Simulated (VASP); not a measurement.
# Ca2Nb2O7 (Fd-3m) in VASP: electric field gradients with r2SCAN

Aim: the electric field gradients of Ca2Nb2O7 with r2SCAN.

Everything below comes from runs of VASP 6.6.1. Logs are shortened: lines on timing, memory, paths and dates and some standing lists are left out, and cuts for length are marked.

### Step 1. Starting point

The structure is cubic, space group Fd-3m (No. 227). The conventional cell has a = 10.340 Å, b = 10.340 Å, c = 10.340 Å, α = 90.00°, β = 90.00°, γ = 90.00°. Ca (site symmetry -3m) is surrounded by 2 O at 2.24 Å. Nb (site symmetry -3m) has 6 O at 1.97 Å as nearest neighbours. Around O (site symmetry -43m) lie 4 Ca at 2.24 Å. O (site symmetry 2mm) is surrounded by 2 Nb at 1.97 Å.

The cell comes from a database or a generator and needn't be the stable form of this composition.

### Step 2. Electric field gradients, r2SCAN

POSCAR

```
Ca2Nb2O7
1.0
    0.0000000000      5.1700000000      5.1700000000
    5.1700000000      0.0000000000      5.1700000000
    5.1700000000      5.1700000000      0.0000000000
Ca Nb O
4 4 14
Direct
    0.6250000000      0.6250000000      0.6250000000
    0.1250000000      0.6250000000      0.6250000000
    0.6250000000      0.6250000000      0.1250000000
    0.6250000000      0.1250000000      0.6250000000
    0.1250000000      0.1250000000      0.1250000000
    0.6250000000      0.1250000000      0.1250000000
    0.1250000000      0.1250000000      0.6250000000
    0.1250000000      0.6250000000      0.1250000000
    0.5000000000      0.5000000000      0.5000000000
    0.7500000000      0.7500000000      0.7500000000
    0.8051326916      0.1948673084      0.1948673084
    0.4448673084      0.0551326916      0.4448673084
    0.1948673084      0.8051326916      0.8051326916
    0.0551326916      0.4448673084      0.0551326916
    0.1948673084      0.8051326916      0.1948673084
    0.4448673084      0.4448673084      0.0551326916
    0.8051326916      0.1948673084      0.8051326916
    0.0551326916      0.0551326916      0.4448673084
    0.4448673084      0.0551326916      0.0551326916
    0.1948673084      0.1948673084      0.8051326916
    0.0551326916      0.4448673084      0.4448673084
    0.8051326916      0.8051326916      0.1948673084
```

INCAR.step1

```
ALGO = Normal
EDIFF = 1E-4
ENCUT = 520
GGA = PE
ISMEAR = -1
LASPH = T
LCHARG = F
LREAL = Auto
LWAVE = T
NBANDS = 105
NELM = 60
PREC = Accurate
SIGMA = 0.02
```

INCAR.step2

```
ALGO = Normal
EDIFF = 1E-8
ENCUT = 520
ISIF = 2
ISMEAR = -1
ISTART = 1
LASPH = T
LCHARG = F
LEFG = T
LMIXTAU = T
LREAL = Auto
LWAVE = F
METAGGA = R2SCAN
NBANDS = 105
NELM = 60
PREC = Accurate
SIGMA = 0.02
```

KPOINTS

```
k-points
0
Gamma
  4 4 4
```

Potentials or basis: VASP PAW PBE potentials, release 64 (Ca_sv, Nb_sv, O).

Launch:

```
$ cat potpaw_PBE.64/Ca_sv/POTCAR potpaw_PBE.64/Nb_sv/POTCAR potpaw_PBE.64/O/POTCAR > POTCAR
$ cp INCAR.step1 INCAR
$ mpirun -np 1 vasp_std > vasp.out
$ cp INCAR.step2 INCAR
$ mpirun -np 1 vasp_std > vasp.out
```

OUTCAR:

```text
EDIFF = 1E-8
   ENCUT = 520
   ISIF = 2
   ISMEAR = -1
   ISTART = 1
   LASPH = T
   LREAL = Auto
   METAGGA = R2SCAN
   NELM = 60
   PREC = Accurate

 ion  position               nearest neighbor table
   1  0.625  0.625  0.625-   9 2.24  10 2.24
   2  0.125  0.625  0.625-   9 2.24  10 2.24
   3  0.625  0.625  0.125-   9 2.24  10 2.24
   4  0.625  0.125  0.625-   9 2.24  10 2.24
   5  0.125  0.125  0.125-  11 1.97  14 1.97  15 1.97  18 1.97  19 1.97  20 1.97
   6  0.625  0.125  0.125-  11 1.97  12 1.97  16 1.97  17 1.97  19 1.97  22 1.97
   7  0.125  0.125  0.625-  12 1.97  13 1.97  17 1.97  18 1.97  20 1.97  21 1.97
   8  0.125  0.625  0.125-  13 1.97  14 1.97  15 1.97  16 1.97  21 1.97  22 1.97
   9  0.500  0.500  0.500-   1 2.24   2 2.24   3 2.24   4 2.24
  10  0.750  0.750  0.750-   1 2.24   2 2.24   3 2.24   4 2.24
  11  0.805  0.195  0.195-   5 1.97   6 1.97
  12  0.445  0.055  0.445-   6 1.97   7 1.97
  13  0.195  0.805  0.805-   7 1.97   8 1.97
  14  0.055  0.445  0.055-   5 1.97   8 1.97
  15  0.195  0.805  0.195-   5 1.97   8 1.97
  16  0.445  0.445  0.055-   6 1.97   8 1.97
  17  0.805  0.195  0.805-   6 1.97   7 1.97
  18  0.055  0.055  0.445-   5 1.97   7 1.97
  19  0.445  0.055  0.055-   5 1.97   6 1.97
  20  0.195  0.195  0.805-   5 1.97   7 1.97
  21  0.055  0.445  0.445-   7 1.97   8 1.97
  22  0.805  0.805  0.195-   6 1.97   8 1.97

  LATTYP: Found a face centered cubic cell.
 ALAT       =    10.3400000000

  Lattice vectors:

 A1 = (   0.0000000000,   5.1700000000,   5.1700000000)
 A2 = (   5.1700000000,   0.0000000000,   5.1700000000)
 A3 = (   5.1700000000,   5.1700000000,   0.0000000000)

Analysis of symmetry for initial positions (statically):
=====================================================================
 Subroutine PRICEL returns:
 Original cell was already a primitive cell.

 Routine SETGRP: Setting up the symmetry group for a
 face centered cubic supercell.

 Subroutine GETGRP returns: Found 48 space group operations
 (whereof 24 operations were pure point group operations)
 out of a pool of 48 trial point group operations.

The static configuration has the point symmetry T_d .
 The point group associated with its full space group is O_h .

Analysis of symmetry for dynamics (positions and initial velocities):
[... 1018 lines left out ...]
  Direction    XX          YY          ZZ          XY          YZ          ZX
  --------------------------------------------------------------------------------------
  -------------------------------------------------------------------------------------
  Total        7.4952704      7.4952704      7.4952704     -0.0000000      0.0000000     -0.0000000
  in kB       43.4506485     43.4506485     43.4506485     -0.0000000      0.0000000     -0.0000000
  external PRESSURE =      43.4506485 kB  Pullay stress =       0.0000000 kB

 VOLUME and BASIS-vectors are now :
 -----------------------------------------------------------------------------
  energy-cutoff  :      520.00
  volume of cell :      276.38
      direct lattice vectors                 reciprocal lattice vectors
     0.000000000  5.170000000  5.170000000    -0.096711799  0.096711799  0.096711799
     5.170000000  0.000000000  5.170000000     0.096711799 -0.096711799  0.096711799
     5.170000000  5.170000000  0.000000000     0.096711799  0.096711799 -0.096711799

 POSITION                                       TOTAL-FORCE (eV/Angst)
 -----------------------------------------------------------------------------------
      6.46250      6.46250      6.46250         0.000000      0.000000      0.000000
      6.46250      3.87750      3.87750         0.000000      0.000000      0.000000
      3.87750      3.87750      6.46250         0.000000      0.000000      0.000000
      3.87750      6.46250      3.87750         0.000000      0.000000      0.000000
      1.29250      1.29250      1.29250         0.000000      0.000000      0.000000
      1.29250      3.87750      3.87750         0.000000      0.000000      0.000000
[... 14 lines left out ...]
      4.59993      2.58500      2.58500        -0.119382      0.000000      0.000000
      5.17000      5.17000      8.32507         0.000000      0.000000      0.119382
 -----------------------------------------------------------------------------------
    total drift:                                0.000000      0.000000     -0.000000

  FREE ENERGIE OF THE ION-ELECTRON SYSTEM (eV)
  ---------------------------------------------------
  free  energy   TOTEN  =      -281.0392936599 eV

  energy  without entropy=     -281.0392936599  energy(sigma->0) =     -281.03929366

 Electric field gradients (V/A^2)
---------------------------------------------------------------------
 ion       V_xx      V_yy      V_zz      V_xy      V_xz      V_yz
---------------------------------------------------------------------
   1      -0.000    -0.000    -0.000   -47.198   -47.198   -47.198
   2       0.000    -0.000    -0.000    47.197    47.197   -47.198
   3      -0.000    -0.000     0.000   -47.198    47.197    47.197
   4      -0.000     0.000    -0.000    47.197   -47.198    47.197
   5      -0.000    -0.000    -0.000    22.750    22.750    22.750
   6      -0.000     0.000     0.000   -22.751   -22.751    22.751
[... 14 lines left out ...]
  21       3.466    -1.733    -1.733     0.004     0.004    -0.703
  22      -1.733    -1.733     3.466    -0.703     0.004     0.004
---------------------------------------------------------------------

 Electric field gradients after diagonalization (V/A^2)
 (convention: |V_zz| > |V_xx| > |V_yy|)
----------------------------------------------------------------------
 ion       V_xx      V_yy      V_zz     asymmetry (V_yy - V_xx)/ V_zz
----------------------------------------------------------------------
   1      47.198    47.198   -94.396       0.000
   2      47.198    47.197   -94.395       0.000
   3      47.198    47.197   -94.395       0.000
   4      47.198    47.197   -94.395       0.000
   5     -22.750   -22.750    45.501       0.000
   6     -22.752   -22.751    45.502       0.000
[... 14 lines left out ...]
  21      -2.436    -1.030     3.466       0.406
  22      -2.436    -1.030     3.466       0.406
----------------------------------------------------------------------

           NMR quadrupolar parameters

 Cq : quadrupolar parameter    Cq=e*Q*V_zz/h
 eta: asymmetry parameters     (V_yy - V_xx)/ V_zz
 Q  : nuclear electric quadrupole moment in mb (millibarn)
----------------------------------------------------------------------
 ion       Cq(MHz)       eta       Q (mb)
----------------------------------------------------------------------
   1      -0.228       0.000       1.000
   2      -0.228       0.000       1.000
   3      -0.228       0.000       1.000
   4      -0.228       0.000       1.000
   5       0.110       0.000       1.000
   6       0.110       0.000       1.000
[... 14 lines left out ...]
  21       0.008       0.406       1.000
  22       0.008       0.406       1.000
----------------------------------------------------------------------
```

OSZICAR.step1:

```text
N       E                     dE             d eps       ncg     rms          rms(c)
DAV:   1     0.219877697690E+04    0.21988E+04   -0.95388E+04  1688   0.173E+03
DAV:   2     0.294172319032E+02   -0.21694E+04   -0.20766E+04  2111   0.605E+02
DAV:   3    -0.209386695005E+03   -0.23880E+03   -0.23770E+03  2392   0.190E+02
DAV:   4    -0.222847612344E+03   -0.13461E+02   -0.13441E+02  2864   0.453E+01
DAV:   5    -0.223629899930E+03   -0.78229E+00   -0.78192E+00  2672   0.856E+00    0.412E+01
DAV:   6    -0.180942850419E+03    0.42687E+02   -0.23027E+02  2304   0.561E+01    0.145E+01
DAV:   7    -0.182058622204E+03   -0.11158E+01   -0.28186E+01  2406   0.183E+01    0.788E+00
DAV:   8    -0.182007583095E+03    0.51039E-01   -0.30622E+00  2536   0.544E+00    0.430E+00
DAV:   9    -0.182011805631E+03   -0.42225E-02   -0.45175E-01  2360   0.292E+00    0.118E+00
DAV:  10    -0.182024768647E+03   -0.12963E-01   -0.12202E-01  2512   0.115E+00    0.541E-01
DAV:  11    -0.182026344898E+03   -0.15763E-02   -0.33242E-02  2408   0.668E-01    0.154E-01
DAV:  12    -0.182025927753E+03    0.41715E-03   -0.37386E-03  2368   0.271E-01    0.598E-02
DAV:  13    -0.182026121465E+03   -0.19371E-03   -0.41743E-04  1752   0.715E-02    0.219E-02
DAV:  14    -0.182026122834E+03   -0.13689E-05   -0.72949E-05  1104   0.526E-02
   1 F= -.18202612E+03 E0= -.18202612E+03  d E =-.987923E-14
```

Wall time 64 min (1 thread of Intel Xeon Platinum 8175M at 2.50GHz (Skylake/Cascade Lake), shared host); peak memory 0.52 GiB.

Results:

| Item | Value |
| --- | --- |
| Free energy | -281.0393 eV |
| Pressure | 4.3 GPa |
| Largest force | 0.119 eV/Å |
| Band gap on the k mesh | 1.89 eV, direct |

Forces in eV/Å, atoms in the order of the input:
```
Ca   0.000  0.000  0.000
Ca   0.000  0.000  0.000
Ca   0.000  0.000  0.000
Ca   0.000  0.000  0.000
Nb   0.000  0.000  0.000
Nb   0.000  0.000  0.000
Nb   0.000  0.000  0.000
Nb   0.000  0.000  0.000
O    0.000  0.000  0.000
O    0.000  0.000  0.000
O   -0.119  0.000  0.000
O    0.000 -0.119  0.000
O    0.119  0.000  0.000
O    0.000  0.119  0.000
O    0.000 -0.119  0.000
O    0.000  0.000 -0.119
O    0.000  0.119  0.000
O    0.000  0.000  0.119
O    0.119  0.000  0.000
O    0.000  0.000 -0.119
O   -0.119  0.000  0.000
O    0.000  0.000  0.119
```

Levels at points of the mesh, in eV from the valence-band top:
| k point | band 85 | band 86 | band 87 | band 88 | band 89 | band 90 | band 91 | band 92 |
| --- | --- | --- | --- | --- | --- | --- | --- | --- |
| (0.00, 0.00, 0.00) | -1.28 | 0.00 | 0.00 | 0.00 | 1.89 | 1.89 | 2.16 | 2.16 |
| (0.50, 0.00, 0.00) | -0.82 | -0.65 | -0.17 | -0.17 | 2.19 | 2.19 | 2.31 | 2.58 |
| (0.50, 0.50, 0.00) | -0.67 | -0.67 | -0.27 | -0.27 | 2.41 | 2.41 | 2.54 | 2.54 |

Electric field gradients, principal values (V/Å²):
```
atom      Vxx      Vyy      Vzz
1 Ca   47.198   47.198  -94.396
2 Ca   47.197   47.198  -94.395
3 Ca   47.197   47.198  -94.395
4 Ca   47.197   47.198  -94.395
5 Nb  -22.750  -22.750   45.501
6 Nb  -22.751  -22.752   45.502
7 Nb  -22.751  -22.752   45.502
8 Nb  -22.751  -22.752   45.502
 9 O   -0.004   -0.004    0.007
10 O   -0.004   -0.004    0.007
11 O   -1.024   -2.442    3.466
12 O   -1.030   -2.436    3.466
13 O   -1.030   -2.436    3.466
14 O   -1.024   -2.442    3.466
15 O   -1.024   -2.442    3.466
16 O   -1.030   -2.436    3.466
17 O   -1.030   -2.436    3.466
18 O   -1.024   -2.442    3.466
19 O   -1.024   -2.442    3.466
20 O   -1.024   -2.442    3.466
21 O   -1.030   -2.436    3.466
22 O   -1.030   -2.436    3.466
```

Caveat: the PAW data sets were made with another functional, which shifts forces and pressure a little. A k mesh can miss the band edges.
